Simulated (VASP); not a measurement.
# Cs3GaF6 (Fm-3m) in VASP: single point with r2SCAN

Aim: the single point of Cs3GaF6 with r2SCAN.

Everything below comes from runs of VASP 6.6.1. Logs are shortened: lines on timing, memory, paths and dates and some standing lists are left out, and cuts for length are marked.

## 1. The cell of the first run

Symmetry: Fm-3m, No. 225, cubic system. The conventional cell has a = 9.400 Å, b = 9.400 Å, c = 9.400 Å, α = 90.00°, β = 90.00°, γ = 90.00°. Cs (site symmetry -43m) has 12 F at 3.35 Å and 4 Cs at 4.07 Å and 4 Ga at 4.07 Å within 4.4 Å. Within 3.7 Å of Cs (site symmetry m-3m) lie 6 F at 2.80 Å. Ga (site symmetry m-3m) has 6 F at 1.90 Å within 2.5 Å. F (site symmetry 4mm) has 1 Ga at 1.90 Å within 2.5 Å.

## 2. Single point, r2SCAN

POSCAR

```
Cs3GaF6
1.0
    0.0000000000      4.7002059790      4.7002059790
    4.7002059790      0.0000000000      4.7002059790
    4.7002059790      4.7002059790      0.0000000000
Cs Ga F
3 1 6
Direct
    0.7500000000      0.7500000000      0.7500000000
    0.2500000000      0.2500000000      0.2500000000
    0.0000000000      0.0000000000      0.0000000000
    0.5000000000      0.5000000000      0.5000000000
    0.2979083309      0.7020916691      0.7020916691
    0.7020916691      0.2979083309      0.7020916691
    0.7020916691      0.2979083309      0.2979083309
    0.2979083309      0.7020916691      0.2979083309
    0.7020916691      0.7020916691      0.2979083309
    0.2979083309      0.2979083309      0.7020916691
```

INCAR.step1

```
SYSTEM = Cs3GaF6
PREC = Accurate ; ENCUT = 520
ISMEAR = 1 ; SIGMA = 0.0186
LREAL = .FALSE. ; LASPH = .TRUE.
NELM = 60 ; NBANDS = 52
GGA = PE ; ALGO = Normal
EDIFF = 1E-4 ; LWAVE = .TRUE.
LCHARG = .FALSE.
```

INCAR.step2

```
SYSTEM = Cs3GaF6
PREC = Accurate ; ENCUT = 520
EDIFF = 1E-6 ; ISMEAR = 1
SIGMA = 0.0186 ; LREAL = .FALSE.
LASPH = .TRUE. ; NELM = 60
ALGO = Normal ; ISIF = 2
LWAVE = .FALSE. ; LCHARG = .FALSE.
METAGGA = R2SCAN ; LMIXTAU = .TRUE.
NBANDS = 52 ; ISTART = 1
```

KPOINTS

```
Automatic mesh
0
G
  5 5 5
  0 0 0
```

Potentials or basis: VASP PAW PBE potentials, release 64 (Cs_sv, Ga_d, F).

On the command line:

```bash
$ cat potpaw_PBE.64/Cs_sv/POTCAR potpaw_PBE.64/Ga_d/POTCAR potpaw_PBE.64/F/POTCAR > POTCAR
$ cp INCAR.step1 INCAR
$ mpirun -np 1 vasp_std > vasp.out
$ cp INCAR.step2 INCAR
$ mpirun -np 1 vasp_std > vasp.out
```

OUTCAR:

```text
SYSTEM = Cs3GaF6
   PREC = Accurate
   ENCUT = 520
   EDIFF = 1E-6
   ISMEAR = 1
   LREAL = .FALSE.
   LASPH = .TRUE.
   NELM = 60
   ISIF = 2
   METAGGA = R2SCAN
   ISTART = 1

 ion  position               nearest neighbor table
   1  0.750  0.750  0.750-
   2  0.250  0.250  0.250-
   3  0.000  0.000  0.000-
   4  0.500  0.500  0.500-   5 1.90   6 1.90   7 1.90   8 1.90   9 1.90  10 1.90
   5  0.298  0.702  0.702-   4 1.90
   6  0.702  0.298  0.702-   4 1.90
   7  0.702  0.298  0.298-   4 1.90
   8  0.298  0.702  0.298-   4 1.90
   9  0.702  0.702  0.298-   4 1.90
  10  0.298  0.298  0.702-   4 1.90

  LATTYP: Found a face centered cubic cell.
 ALAT       =     9.4004119580

  Lattice vectors:

 A1 = (   0.0000000000,   4.7002059790,   4.7002059790)
 A2 = (   4.7002059790,   0.0000000000,   4.7002059790)
 A3 = (   4.7002059790,   4.7002059790,   0.0000000000)

Analysis of symmetry for initial positions (statically):
=====================================================================
 Subroutine PRICEL returns:
 Original cell was already a primitive cell.

 Routine SETGRP: Setting up the symmetry group for a
 face centered cubic supercell.

 Subroutine GETGRP returns: Found 48 space group operations
 (whereof 48 operations were pure point group operations)
 out of a pool of 48 trial point group operations.

The static configuration has the point symmetry O_h .

Analysis of symmetry for dynamics (positions and initial velocities):
=====================================================================
 Subroutine PRICEL returns:
 Original cell was already a primitive cell.

 Routine SETGRP: Setting up the symmetry group for a
 face centered cubic supercell.

 Subroutine GETGRP returns: Found 48 space group operations
 (whereof 48 operations were pure point group operations)
 out of a pool of 48 trial point group operations.

The dynamic configuration has the point symmetry O_h .

 Subroutine INISYM returns: Found 48 space group operations
 (whereof 48 operations are pure point group operations),
 and found     1 'primitive' translations

----------------------------------------------------------------------------------------

                                     Primitive cell

  volume of cell :     207.6733

  direct lattice vectors                    reciprocal lattice vectors
     0.000000000  4.700205979  4.700205979    -0.106378317  0.106378317  0.106378317
     4.700205979  0.000000000  4.700205979     0.106378317 -0.106378317  0.106378317
     4.700205979  4.700205979  0.000000000     0.106378317  0.106378317 -0.106378317

  length of vectors
     6.647095041  6.647095041  6.647095041     0.184252649  0.184252649  0.184252649

  position of ions in fractional coordinates (direct lattice)
     0.750000000  0.750000000  0.750000000
     0.250000000  0.250000000  0.250000000
     0.000000000  0.000000000  0.000000000
     0.500000000  0.500000000  0.500000000
     0.297908331  0.702091669  0.702091669
     0.702091669  0.297908331  0.702091669
     0.702091669  0.297908331  0.297908331
     0.297908331  0.702091669  0.297908331
     0.702091669  0.702091669  0.297908331
     0.297908331  0.297908331  0.702091669

  ion indices of the primitive-cell ions
   primitive index   ion index
                 1           1
                 2           2
                 3           3
                 4           4
                 5           5
                 6           6
                 7           7
                 8           8
                 9           9
                10          10

----------------------------------------------------------------------------------------

 KPOINTS: Automatic mesh

Automatic generation of k-mesh.
 Grid dimensions read from file:
 generate k-points for:    5    5    5

 Generating k-lattice:

  Cartesian coordinates                     Fractional coordinates (reciprocal lattice)
    -0.021275663  0.021275663  0.021275663     0.200000000  0.000000000  0.000000000
     0.021275663 -0.021275663  0.021275663     0.000000000  0.200000000  0.000000000
     0.021275663  0.021275663 -0.021275663     0.000000000  0.000000000  0.200000000

  Length of vectors
     0.036850530  0.036850530  0.036850530

  Shift w.r.t. Gamma in fractional coordinates (k-lattice)
     0.000000000  0.000000000  0.000000000

 Subroutine IBZKPT returns following result:
 ===========================================

 Found     10 irreducible k-points:

 Following reciprocal coordinates:
            Coordinates               Weight
  0.000000  0.000000  0.000000      1.000000
  0.200000  0.000000  0.000000      8.000000
  0.400000  0.000000  0.000000      8.000000
  0.200000  0.200000  0.000000      6.000000
  0.400000  0.200000  0.000000     24.000000
 -0.400000  0.200000  0.000000     24.000000
 -0.200000  0.200000  0.000000     12.000000
  0.400000  0.400000  0.000000      6.000000
 -0.400000  0.400000  0.000000     12.000000
 -0.400000  0.400000  0.200000     24.000000
   k-points           NKPTS =     10   k-points in BZ     NKDIM =     10   number of bands    NBANDS=     52
   number of dos      NEDOS =    301   number of ions     NIONS =     10
   total plane-waves  NPLWV = 125000
   dimension x,y,z NGX =    50 NGY =   50 NGZ =   50
   dimension x,y,z NGXF=   100 NGYF=  100 NGZF=  100
   ions per type =               3   1   6
   NGX,Y,Z   is equivalent  to a cutoff of  12.51, 12.51, 12.51 a.u.
   NGXF,Y,Z  is equivalent  to a cutoff of  25.01, 25.01, 25.01 a.u.
 SYSTEM =  Cs3GaF6
   PREC   = accura    normal or accurate (medium, high low for compatibility)
   ISTART =      1    job   : 0-new  1-cont  2-samecut
   ICHARG =      0    charge: 1-file 2-atom 10-const
   ISPIN  =      1    spin polarized calculation?
   LNONCOLLINEAR =      F non collinear calculations
   LSORBIT =      F    spin-orbit coupling
   LASPH  =      T    aspherical Exc in radial PAW
   ENCUT  =  520.0 eV  38.22 Ry    6.18 a.u.  12.36 12.36 12.36*2*pi/ulx,y,z
   NELM   =     60;   NELMIN=  2; NELMDL=  0     # of ELM steps
   EDIFF  = 0.1E-05   stopping-criterion for ELM
   LREAL  =      F    real-space projection
   EDIFFG = 0.1E-04   stopping-criterion for IOM
   NSW    =      0    number of steps for IOM
   IBRION =     -1    ionic relax: 0-MD 1-quasi-New 2-CG
   NFREE  =      0    steps in history (QN), initial steepest desc. (CG)
   ISIF   =      2    stress and relaxation
   ISYM   =      2    0-nonsym 1-usesym 2-fastsym
   POTIM  = 0.5000    time-step for ionic-motion
   TEBEG  =    0.0;   TEEND  =   0.0 temperature during run
   PSTRESS=    0.0 pullay stress
   NELECT =      82.0000    total number of electrons
   NUPDOWN=      -1.0000    fix difference up-down
   EMIN   =  10.00;   EMAX   =-10.00  energy-range for DOS
   EFERMI =   0.00;   METHOD = LEGACY
   ISMEAR =     1;   SIGMA  =   0.02  broadening in eV -4-tet -1-fermi 0-gaus
   EFERMI_NEDOS =   21; number of points for ismear=-14 and -15
   IALGO  =     38    algorithm
   IMIX   =      4    mixing-type and parameters
     AMIX     =   0.40;   BMIX     =  1.00
     AMIX_MAG =   1.60;   BMIX_MAG =  1.00
  volume/ion in A,a.u.               =      20.77       140.14
  Fermi-wavevector in a.u.,A,eV,Ry     =   1.201026  2.269611 19.625920  1.442464
  Thomas-Fermi vector in A             =   2.336846
   LORBIT       =      0    0 simple, 1 ext, 2 COOP (PROOUT), +10 PAW based schemes
   METAGGA = R2SCAN    functional components
   LHFCALC =     F    Hartree Fock is set to
   AEXX    =    0.0000 exact exchange contribution
   IVDW    =     0    specifies the selected vdW correction
   LEPSILON=     F    determine dielectric tensor
   LRPA    =     F    only Hartree local field effects (RPA)
 non-spin polarized calculation
 Methfessel and Paxton  Order N= 1 SIGMA  =   0.02
  energy-cutoff  :      520.00
  volume of cell :      207.67
 maximum number of plane-waves:      5617
 NGX is ok and might be reduce to    50
   NGX = 25   NGY = 25   NGZ = 25

 number of electron      82.0000027 magnetization

 Free energy of the ion-electron system (eV)
  ---------------------------------------------------
  ext. energy  EPLUGINS =         0.00000000
  ---------------------------------------------------
  free energy    TOTEN  =      -135.34589371 eV

  energy without entropy =     -135.34629201  energy(sigma->0) =     -135.34602648

 E-fermi :  -2.1325     XC(G=0):  -9.2654

 val. band max:       -2.1463715703   @ k =  -0.4000   0.2000   0.0000
 cond. band min:       4.8184277156   @ k =   0.0000   0.0000   0.0000
 fundamental gap:      6.9647992859
 Fermi energy:        -2.1324583335

 k-point     1 :       0.0000    0.0000    0.0000
  band No.  band energies     occupation
      1     -23.4411      2.00000
      2     -22.8743      2.00000
      3     -22.8743      2.00000
      4     -22.8743      2.00000
      5     -22.7752      2.00000
      6     -22.7752      2.00000
[... 44 lines left out ...]
     51       8.7422      0.00000
     52      10.0635      0.00000

 k-point     2 :       0.2000    0.0000    0.0000
  band No.  band energies     occupation
      1     -23.4246      2.00000
      2     -22.8933      2.00000
      3     -22.8723      2.00000
      4     -22.8723      2.00000
      5     -22.7774      2.00000
      6     -22.7774      2.00000
[... 44 lines left out ...]
     51       8.7129      0.00000
     52       9.3611      0.00000

 k-point     3 :       0.4000    0.0000    0.0000
  band No.  band energies     occupation
      1     -23.3947      2.00000
      2     -22.9263      2.00000
      3     -22.8685      2.00000
      4     -22.8685      2.00000
      5     -22.7816      2.00000
      6     -22.7816      2.00000
[... 44 lines left out ...]
     51       8.6339      0.00000
     52       8.7252      0.00000

 k-point     4 :       0.2000    0.2000    0.0000
  band No.  band energies     occupation
      1     -23.4201      2.00000
      2     -22.8883      2.00000
      3     -22.8752      2.00000
      4     -22.8752      2.00000
      5     -22.7846      2.00000
      6     -22.7747      2.00000
[... 44 lines left out ...]
     51       8.7461      0.00000
     52       9.0223      0.00000

 k-point     5 :       0.4000    0.2000    0.0000
  band No.  band energies     occupation
      1     -23.3962      2.00000
      2     -22.9088      2.00000
      3     -22.8731      2.00000
      4     -22.8722      2.00000
      5     -22.7932      2.00000
      6     -22.7770      2.00000
[... 44 lines left out ...]
     51       8.7156      0.00000
     52       8.8798      0.00000

 k-point     6 :      -0.4000    0.2000    0.0000
  band No.  band energies     occupation
      1     -23.3858      2.00000
      2     -22.9209      2.00000
      3     -22.8750      2.00000
      4     -22.8689      2.00000
      5     -22.7903      2.00000
      6     -22.7814      2.00000
[... 44 lines left out ...]
     51       8.3752      0.00000
     52       8.5248      0.00000

 k-point     7 :      -0.2000    0.2000    0.0000
  band No.  band energies     occupation
      1     -23.4042      2.00000
      2     -22.9079      2.00000
      3     -22.8765      2.00000
      4     -22.8682      2.00000
      5     -22.7816      2.00000
      6     -22.7811      2.00000
[... 44 lines left out ...]
     51       8.6207      0.00000
     52       8.6492      0.00000

 k-point     8 :       0.4000    0.4000    0.0000
  band No.  band energies     occupation
      1     -23.3881      2.00000
      2     -22.8903      2.00000
      3     -22.8760      2.00000
      4     -22.8760      2.00000
      5     -22.8161      2.00000
      6     -22.7743      2.00000
[... 44 lines left out ...]
     51       8.9212      0.00000
     52       9.4394      0.00000

 k-point     9 :      -0.4000    0.4000    0.0000
  band No.  band energies     occupation
      1     -23.3815      2.00000
      2     -22.8947      2.00000
      3     -22.8838      2.00000
      4     -22.8736      2.00000
      5     -22.8114      2.00000
      6     -22.7768      2.00000
[... 44 lines left out ...]
     51       9.0053      0.00000
     52       9.0773      0.00000

 k-point    10 :      -0.4000    0.4000    0.2000
  band No.  band energies     occupation
      1     -23.3832      2.00000
      2     -22.9049      2.00000
      3     -22.8790      2.00000
      4     -22.8747      2.00000
      5     -22.8013      2.00000
      6     -22.7791      2.00000
[... 44 lines left out ...]
     51       8.5833      0.00000
     52       8.9795      0.00000

------------------------ aborting loop because EDIFF is reached ----------------------------------------

  FORCE on cell =-STRESS in cart. coord.  units (eV):
  Direction    XX          YY          ZZ          XY          YZ          ZX
  --------------------------------------------------------------------------------------
  -------------------------------------------------------------------------------------
  Total        0.4408116      0.4408116      0.4408116      0.0000000      0.0000000      0.0000000
  in kB        3.4008147      3.4008147      3.4008147      0.0000000      0.0000000      0.0000000
  external PRESSURE =       3.4008147 kB  Pullay stress =       0.0000000 kB

 VOLUME and BASIS-vectors are now :
 -----------------------------------------------------------------------------
  energy-cutoff  :      520.00
  volume of cell :      207.67
      direct lattice vectors                 reciprocal lattice vectors
     0.000000000  4.700205979  4.700205979    -0.106378317  0.106378317  0.106378317
     4.700205979  0.000000000  4.700205979     0.106378317 -0.106378317  0.106378317
     4.700205979  4.700205979  0.000000000     0.106378317  0.106378317 -0.106378317

 POSITION                                       TOTAL-FORCE (eV/Angst)
 -----------------------------------------------------------------------------------
      7.05031      7.05031      7.05031         0.000000     -0.000000     -0.000000
      2.35010      2.35010      2.35010         0.000000     -0.000000     -0.000000
      0.00000      0.00000      0.00000         0.000000      0.000000     -0.000000
      4.70021      4.70021      4.70021         0.000000      0.000000     -0.000000
      6.59995      4.70021      4.70021         0.146267      0.000000     -0.000000
      4.70021      6.59995      4.70021         0.000000      0.146267     -0.000000
      2.80046      4.70021      4.70021        -0.146267      0.000000     -0.000000
      4.70021      2.80046      4.70021         0.000000     -0.146267     -0.000000
      4.70021      4.70021      6.59995         0.000000      0.000000      0.146267
      4.70021      4.70021      2.80046         0.000000      0.000000     -0.146267
 -----------------------------------------------------------------------------------
    total drift:                               -0.000000     -0.000000     -0.000000

  FREE ENERGIE OF THE ION-ELECTRON SYSTEM (eV)
  ---------------------------------------------------
  free  energy   TOTEN  =      -135.3458937102 eV

  energy  without entropy=     -135.3462920064  energy(sigma->0) =     -135.34602648
```

Wall time 19 min (1 thread of Oxide Virtual Turin-like, shared host); peak memory 0.41 GiB.

Results:

```yaml
Free_energy: -135.3459 eV
Pressure: 0.3 GPa
Largest_force: 0.146 eV/Å
Band_gap_on_the_k_mesh: 6.96 eV (least direct gap 7.02 eV)
```

Forces in eV/Å, atoms in the order of the input:
```
Cs   0.000  0.000  0.000
Cs   0.000  0.000  0.000
Cs   0.000  0.000  0.000
Ga   0.000  0.000  0.000
F    0.146  0.000  0.000
F    0.000  0.146  0.000
F   -0.146  0.000  0.000
F    0.000 -0.146  0.000
F    0.000  0.000  0.146
F    0.000  0.000 -0.146
```

Caveat: the PAW data sets were made with another functional, which shifts forces and pressure a little; spin-orbit coupling is left out, which moves the levels of the heavy elements; an odd mesh through Γ misses points on the zone boundary, where band edges can lie.
